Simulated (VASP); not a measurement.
# BaZnPF: formation energy of a vacancy on the Zn site, part 2 of 3

Aim: the formation energy and local structure of a vacancy on the Zn site in BaZnPF. The start is a cell from a database of measured crystal structures.

VASP 6.6.1, plane waves and PAW; the level of theory is named at each step.

So far. Step 6 (Relaxing the defect, charge 0): The 4 first neighbours (P) lie 2.53 Å from the site in the perfect crystal and 2.56 Å on average after the relaxation (+1.6 %). Step 6 (Relaxing the defect, charge 0): Levels at the Fermi energy are partly filled: the carrier is shared among close levels or spread over a band.

## 7. Relax the defect, with spin, charge 0

This step: PBE, spin-polarised, with small moments to start from; plane waves and PAW (Ba_sv, Zn, P, F) (VASP 6.6.1).

The run without spin left next to no gap between filled and empty levels, so the cell relaxes again with spin allowed, from small moments on four atoms at or near the defect.

INCAR reads:

```
SYSTEM = Ba8Zn7P8F8
PREC = Normal
ENCUT = 400
EDIFF = 1E-05
NELM = 120
ISMEAR = 0
SIGMA = 0.05
LREAL = Auto
ALGO = Fast
GGA = PE
NBANDS = 152
ISPIN = 2
MAGMOM = 0 0 0 0 0 0 0 0 0 0 0 0 0 0 0 0.6 0 0.6 0 0.6 0.6 0 0 0 0 0 0 0 0 0 0
LORBIT = 11
LWAVE = True
LCHARG = .FALSE.
NCORE = 4
LASPH = .TRUE.
IBRION = 2
NSW = 40
ISIF = 2
EDIFFG = -0.03
POTIM = 0.4
MAXMIX = 40
ISYM = 0
```

POSCAR reads:

```
Ba8Zn7P8F8
1.0
    8.3788182522      0.0000000000      0.0000000000
    0.0000000000      8.3788182522      0.0000000000
    0.0000000000      0.0000000000      9.5549875554
Ba Zn P F
8 7 8 8
Direct
    0.9999620706      0.2487280386      0.6724040041
    0.9999527738      0.7508937449      0.6723539026
    0.5000316339      0.2485162648      0.6691356678
    0.4998466490      0.7512091077      0.6691072358
    0.2490937404      0.9999292309      0.3284468424
    0.2490035819      0.4998611500      0.3322582965
    0.7510062606      0.9998485859      0.3286386351
    0.7511483528      0.4997123625      0.3322246267
    0.0002185031      0.4993356900      0.0021251184
    0.4995020374      0.9996768257      0.9993248189
    0.5011812689      0.5005521993      0.0007623356
    0.2387249405      0.2385228501      0.0006818705
    0.2374787534      0.7623799334      0.0011121785
    0.7633208539      0.2368369445      0.0005867248
    0.7631137984      0.7623009725      0.0008037477
    0.2560115808      0.0000477406      0.8546350083
    0.2498330746      0.5003502497      0.8558774774
    0.7433296526      0.9994224879      0.8539228295
    0.7510779315      0.4996618602      0.8554833668
    0.0005505838      0.2556554150      0.1472166809
    0.9999690828      0.7428403572      0.1477846533
    0.5008604477      0.2494547820      0.1452831115
    0.5004056470      0.7508201795      0.1461284361
    0.0000133628      0.9998938047      0.5003581756
    0.0000556470      0.4997731985      0.5049204120
    0.4998960158      0.9998924653      0.4962481191
    0.4999660387      0.4998458834      0.5008409598
    0.2488260921      0.2486899247      0.5005302536
    0.2488059769      0.7511180680      0.5004634972
    0.7510703908      0.2485856606      0.5005595628
    0.7509839266      0.7510142618      0.5005416709
```

KPOINTS reads:

```
Automatic mesh
0
Gamma
2 2 1
0 0 0
```

Potentials, in the order of the species: Ba_sv, Zn, P and F (PBE family, release 64).

Command:

```console
$ mpirun -np 4 vasp_std
```

Run time: 1.9 min. Hardware: 4 MPI ranks of Intel Xeon Platinum 8488C (Sapphire Rapids), shared host; peak memory 0.94 GiB.

No atom moved by 0.005 Å in the relaxation.

Numbers from this step:

```
electronic cycles : 20
```

The spin moment in the PAW sphere vanishes on all atoms.

The start already met the threshold, so nothing moved, which says little where the restoring forces are soft.

The 4 first neighbours (P) lie 2.53 Å from the site in the perfect crystal and 2.56 Å on average after the relaxation (+1.6 %).

Levels at the Fermi energy are partly filled: the carrier is shared among close levels or spread over a band.

## 8. Relaxing the defect, charge 2

This step: PBE; plane waves and PAW (Ba_sv, Zn, P, F) (VASP 6.6.1).

This cell carries charge +2, set by NELECT and balanced by a uniform background.

Changes to INCAR since step 7:

```diff
@@ -10,5 +10,4 @@
 GGA = PE
+NELECT = 258
 NBANDS = 152
-ISPIN = 2
-MAGMOM = 0 0 0 0 0 0 0 0 0 0 0 0 0 0 0 0.6 0 0.6 0 0.6 0.6 0 0 0 0 0 0 0 0 0 0
 LORBIT = 11
@@ -19,3 +18,3 @@
 IBRION = 2
-NSW = 40
+NSW = 50
 ISIF = 2
```

POSCAR reads:

```
Ba8Zn7P8F8
1.0
    8.3788182522      0.0000000000      0.0000000000
    0.0000000000      8.3788182522      0.0000000000
    0.0000000000      0.0000000000      9.5549875554
Ba Zn P F
8 7 8 8
Direct
    0.0000000000      0.2500000000      0.6700992200
    0.0000000000      0.7500000000      0.6700992200
    0.5000000000      0.2500000000      0.6700992200
    0.5000000000      0.7500000000      0.6700992200
    0.2500000000      0.0000000000      0.3299007800
    0.2500000000      0.5000000000      0.3299007800
    0.7500000000      0.0000000000      0.3299007800
    0.7500000000      0.5000000000      0.3299007800
    0.0000000000      0.5000000000      0.0000000000
    0.5000000000      0.0000000000      0.0000000000
    0.5000000000      0.5000000000      0.0000000000
    0.2573140600      0.2523154900      0.0020818300
    0.2481596200      0.7440991400      0.0005257900
    0.7503903200      0.2456055200      0.9978548600
    0.7497420500      0.7466173600      0.9996914600
    0.2503418700      0.0001274100      0.8508073900
    0.2500000000      0.5000000000      0.8523970100
    0.7470703600      0.0026196500      0.8508226200
    0.7500000000      0.5000000000      0.8523970100
    0.9999281600      0.2455289100      0.1466174400
    0.0001937100      0.7509767200      0.1445192000
    0.5000000000      0.2500000000      0.1476029900
    0.5000000000      0.7500000000      0.1476029900
    0.0000000000      0.0000000000      0.5000000000
    0.0000000000      0.5000000000      0.5000000000
    0.5000000000      0.0000000000      0.5000000000
    0.5000000000      0.5000000000      0.5000000000
    0.2500000000      0.2500000000      0.5000000000
    0.2500000000      0.7500000000      0.5000000000
    0.7500000000      0.2500000000      0.5000000000
    0.7500000000      0.7500000000      0.5000000000
```

KPOINTS is that of step 7.

Command:

```console
$ mpirun -np 4 vasp_std
```

Elapsed: 4.6 min, on 4 MPI ranks; peak memory 0.81 GiB; 18 min of CPU time.

Step by step:

```csv
step,energy less that of the first step (eV),largest force (eV/Å)
1,0.0000,1.0109
2,-0.2162,0.7335
3,-0.3836,0.2330
4,-0.3848,0.2055
5,-0.4017,0.1257
6,-0.4103,0.1023
7,-0.4104,0.0975
8,-0.4124,0.0618
9,-0.4135,0.0434
10,-0.4135,0.0484
11,-0.4143,0.0311
12,-0.4148,0.0321
13,-0.4154,0.0246
```

The atoms that moved most (Å):

```
atom      dx      dy      dz  length
 P16   0.034  -0.004   0.134   0.138
 P20   0.007   0.068  -0.115   0.134
 P18  -0.017  -0.030   0.122   0.127
Zn12  -0.087  -0.057  -0.021   0.106
 P21  -0.003  -0.049  -0.090   0.103
Zn13  -0.021   0.083  -0.006   0.086
Zn15   0.036   0.060  -0.001   0.070
 Ba3   0.000  -0.002  -0.060   0.060
```

The relaxed structure:

```xyz
31
Lattice="8.3788 0.0000 0.0000 0.0000 8.3788 0.0000 0.0000 0.0000 9.5550" Properties=species:S:1:pos:R:3 pbc="T T T"
Ba    0.0000    2.0865    6.3793
Ba   -0.0006    6.2877    6.3798
Ba    4.1889    2.0931    6.3424
Ba    4.1887    6.2807    6.3433
Ba    2.0875   -0.0022    3.1730
Ba    2.0943    4.1874    3.2048
Ba    6.2916   -0.0024    3.1752
Ba    6.2858    4.1877    3.2052
Zn   -0.0029    4.1819    0.0108
Zn    4.1897   -0.0015   -0.0116
Zn    4.1949    4.1893   -0.0004
Zn    2.0686    2.0570   -0.0010
Zn    2.0582    6.3180   -0.0014
Zn    6.3292    2.0427    9.5506
Zn    6.3179    6.3158    9.5515
P     2.1314   -0.0033    8.2630
P     2.1089    4.1849    8.1700
P     6.2422   -0.0084    8.2514
P     6.2724    4.1806    8.1674
P     8.3848    2.1252    1.2856
P    -0.0015    6.2431    1.2908
P     4.1975    2.1047    1.3848
P     4.1888    6.2710    1.3862
F     0.0006   -0.0020    4.7772
F     0.0005    4.1881    4.7894
F     4.1879   -0.0018    4.7615
F     4.1893    4.1881    4.7716
F     2.0804    2.0806    4.7748
F     2.0797    6.2960    4.7764
F     6.2984    2.0808    4.7748
F     6.2976    6.2952    4.7759
```

This step gave:

```
electronic cycles       : 103
electrons               : 258
free energy (TOTEN)     : -143.7625 eV
energy at zero smearing : -143.7492 eV
Fermi energy            : 2.512 eV
```

The run ended after 13 ionic steps, 0.415 eV below its first step, once the forces on the free atoms met EDIFFG = -0.03.

The 4 first neighbours (P) lie 2.53 Å from the site in the perfect crystal and 2.49 Å on average after the relaxation (-1.3 %).

Levels at the Fermi energy are partly filled: the carrier is shared among close levels or spread over a band.

## 9. Relax the defect, with spin, charge 2

This step: PBE, spin-polarised, with small moments to start from; plane waves and PAW (Ba_sv, Zn, P, F) (VASP 6.6.1).

This cell carries charge +2, set by NELECT and balanced by a uniform background.

Changes to INCAR since step 8:

```diff
@@ -12,2 +12,4 @@
 NBANDS = 152
+ISPIN = 2
+MAGMOM = 0 0 0 0 0 0 0 0 0 0 0 0 0 0 0 0.6 0 0.6 0 0.6 0.6 0 0 0 0 0 0 0 0 0 0
 LORBIT = 11
@@ -18,3 +20,3 @@
 IBRION = 2
-NSW = 50
+NSW = 40
 ISIF = 2
```

POSCAR reads:

```
Ba8Zn7P8F8
1.0
    8.3788182522      0.0000000000      0.0000000000
    0.0000000000      8.3788182522      0.0000000000
    0.0000000000      0.0000000000      9.5549875554
Ba Zn P F
8 7 8 8
Direct
    0.0000030027      0.2490186163      0.6676358265
    0.9999337649      0.7504268258      0.6676950977
    0.4999418960      0.2498115931      0.6637745452
    0.4999187764      0.7495885405      0.6638727332
    0.2491395585      0.9997393372      0.3320793484
    0.2499514882      0.4997554264      0.3354107693
    0.7508985776      0.9997181013      0.3323107533
    0.7501994421      0.4997941550      0.3354497025
    0.9996515214      0.4991042975      0.0011260719
    0.5000355939      0.9998177658      0.9987857969
    0.5006565161      0.4999814561      0.9999534351
    0.2468858035      0.2454992557      0.9998931181
    0.2456379009      0.7540383655      0.9998485931
    0.7553830800      0.2437978910      0.9995431624
    0.7540298395      0.7537758612      0.9996303673
    0.2543773779      0.9996041440      0.8647822877
    0.2516943987      0.4994624910      0.8550519127
    0.7450020745      0.9989932461      0.8635648376
    0.7486017165      0.4989485155      0.8547799487
    0.0007095305      0.2536404876      0.1345438510
    0.9998190851      0.7451090865      0.1350918126
    0.5009634421      0.2511958486      0.1449321359
    0.4999267930      0.7484294388      0.1450744281
    0.0000759132      0.9997669204      0.4999669787
    0.0000615712      0.4998404154      0.5012478152
    0.4998236851      0.9997830932      0.4983286650
    0.4999924351      0.4998406037      0.4993872008
    0.2482965452      0.2483172361      0.4997184141
    0.2482109297      0.7514167158      0.4998875692
    0.7517028162      0.2483455856      0.4997157386
    0.7516150744      0.7513288835      0.4998376732
```

KPOINTS is that of step 8.

Command:

```console
$ mpirun -np 4 vasp_std
```

It took 3.5 min on 4 MPI ranks; peak memory 0.99 GiB; 14 min of CPU time.

Relaxation path:

```
step  energy less that of the first step (eV)  largest force (eV/Å)
   1                                   0.0000                0.0858
   2                                  -0.0013                0.0657
   3                                  -0.0031                0.0387
   4                                  -0.0032                0.0393
   5                                  -0.0042                0.0328
   6                                  -0.0062                0.0246
```

The atoms that moved most (Å):

| atom | dx | dy | dz | length |
| --- | --- | --- | --- | --- |
| P20 | -0.003 | 0.001 | 0.024 | 0.024 |
| P16 | 0.000 | 0.000 | -0.021 | 0.021 |
| Zn10 | 0.000 | -0.002 | -0.019 | 0.019 |
| P21 | 0.000 | 0.002 | 0.018 | 0.018 |
| P18 | 0.005 | 0.000 | -0.014 | 0.015 |
| Zn12 | -0.013 | -0.008 | 0.000 | 0.015 |
| Zn9 | 0.002 | 0.002 | 0.015 | 0.015 |
| Zn15 | 0.010 | 0.009 | 0.002 | 0.014 |

The relaxed structure:

```
Ba Zn P F
1.0
     8.37882    0.00000    0.00000
     0.00000    8.37882    0.00000
     0.00000    0.00000    9.55499
Ba Zn P F
8 7 8 8
Direct
  0.00008 0.24823 0.66840
  0.00001 0.75119 0.66847
  0.50001 0.24876 0.66345
  0.49993 0.75067 0.66347
  0.24847 0.99970 0.33118
  0.24894 0.49973 0.33587
  0.75155 0.99967 0.33136
  0.75119 0.49967 0.33593
  0.99989 0.49929 0.00266
  0.50005 0.99962 0.99679
  0.50045 0.49968 0.99988
  0.24532 0.24460 0.99990
  0.24480 0.75489 0.99987
  0.75604 0.24335 0.99959
  0.75528 0.75482 0.99983
  0.25433 0.99963 0.86261
  0.25136 0.49970 0.85596
  0.74560 0.99905 0.86205
  0.74886 0.49925 0.85583
  0.00040 0.25372 0.13709
  0.99986 0.74541 0.13695
  0.50074 0.25075 0.14362
  0.50002 0.74872 0.14388
  0.00005 0.99968 0.49995
  0.00005 0.49973 0.50266
  0.49992 0.99974 0.49696
  0.49999 0.49970 0.49957
  0.24839 0.24826 0.49971
  0.24836 0.75123 0.49976
  0.75164 0.24826 0.49980
  0.75156 0.75118 0.49985
```

This step gave:

```yaml
electronic_cycles: 44
free_energy_toten: -143.7786 eV
energy_at_zero_smearing: -143.7699 eV
fermi_energy: 2.495 eV
moment_of_the_cell_from_the_last_line_of_the_log: 1.356 μB
```

Spin moment in the PAW sphere by element, in μB:

```
element  atoms   mean  spread (r.m.s.)  least  largest
     Ba      8  0.005            0.003  0.002    0.008
     Zn      7  0.005            0.001  0.004    0.006
      P      8  0.069            0.038  0.031    0.107
      F      8  0.002            0.001  0.001    0.004
```

The atoms nearest the centre:

```
atom  distance (Å)  spin moment in the PAW sphere (μB)
 P20          2.50                               0.106
 P21          2.50                               0.107
 P16          2.50                               0.107
 P18          2.51                               0.106
Zn14          2.89                               0.006
Zn15          2.90                               0.006
Zn13          2.90                               0.006
Zn12          2.90                               0.006
 Ba5          3.79                               0.002
 Ba7          3.79                               0.002
 Ba1          3.79                               0.002
 Ba2          3.79                               0.002
 Zn9          4.18                               0.004
Zn10          4.19                               0.004
```

The run ended after 6 ionic steps, 0.006 eV below its first step, once the forces on the free atoms met EDIFFG = -0.03.

The 4 first neighbours (P) lie 2.53 Å from the site in the perfect crystal and 2.50 Å on average after the relaxation (-0.9 %).

Levels at the Fermi energy are partly filled: the carrier is shared among close levels or spread over a band.

## 10. The defect cell, charge -2

This step: PBE; plane waves and PAW (Ba_sv, Zn, P, F) (VASP 6.6.1).

This cell carries charge -2, set by NELECT and balanced by a uniform background.

Changes to INCAR since step 9:

```diff
@@ -10,6 +10,4 @@
 GGA = PE
-NELECT = 258
+NELECT = 262
 NBANDS = 152
-ISPIN = 2
-MAGMOM = 0 0 0 0 0 0 0 0 0 0 0 0 0 0 0 0.6 0 0.6 0 0.6 0.6 0 0 0 0 0 0 0 0 0 0
 LORBIT = 11
@@ -20,3 +18,3 @@
 IBRION = 2
-NSW = 40
+NSW = 50
 ISIF = 2
```

POSCAR reads:

```
Ba8Zn7P8F8
1.0
    8.3788182522      0.0000000000      0.0000000000
    0.0000000000      8.3788182522      0.0000000000
    0.0000000000      0.0000000000      9.5549875554
Ba Zn P F
8 7 8 8
Direct
    0.0000000000      0.2500000000      0.6700992200
    0.0000000000      0.7500000000      0.6700992200
    0.5000000000      0.2500000000      0.6700992200
    0.5000000000      0.7500000000      0.6700992200
    0.2500000000      0.0000000000      0.3299007800
    0.2500000000      0.5000000000      0.3299007800
    0.7500000000      0.0000000000      0.3299007800
    0.7500000000      0.5000000000      0.3299007800
    0.0000000000      0.5000000000      0.0000000000
    0.5000000000      0.0000000000      0.0000000000
    0.5000000000      0.5000000000      0.0000000000
    0.2525866300      0.2507539400      0.0008918000
    0.2493921800      0.7531094800      0.9964530100
    0.7484895500      0.2508698300      0.0056559600
    0.7472628700      0.7461364700      0.9982314400
    0.2534704400      0.9991585700      0.8565550900
    0.2500000000      0.5000000000      0.8523970100
    0.7449205300      0.0005498900      0.8562141500
    0.7500000000      0.5000000000      0.8523970100
    0.0009808000      0.2489961000      0.1451821100
    0.0023203700      0.7492956200      0.1470417800
    0.5000000000      0.2500000000      0.1476029900
    0.5000000000      0.7500000000      0.1476029900
    0.0000000000      0.0000000000      0.5000000000
    0.0000000000      0.5000000000      0.5000000000
    0.5000000000      0.0000000000      0.5000000000
    0.5000000000      0.5000000000      0.5000000000
    0.2500000000      0.2500000000      0.5000000000
    0.2500000000      0.7500000000      0.5000000000
    0.7500000000      0.2500000000      0.5000000000
    0.7500000000      0.7500000000      0.5000000000
```

KPOINTS is that of step 9.

Command:

```console
$ mpirun -np 4 vasp_std
```

Wall time 4.9 min (4 MPI ranks); peak memory 0.8 GiB.

(Part 2 of 3 ends here.)

[Lines on the potential files, build, host, timing and source positions are cut from VASP's logs without a mark.]

[Logs are printed without paths, hosts, clocks, repeated set-up lines and the standing remarks that a program may print on its own settings, such as how far it seeks lower states.]

[Hosts, paths, dates, database ids (printed as entryN), source tags and the programs' standing remarks are cut or masked in the printed files.]

[Runs that stopped without an error message from VASP are left out.]

[In band tables of VASP the shares of atoms and orbitals are scaled to a sum of 1 inside the atoms' spheres.]
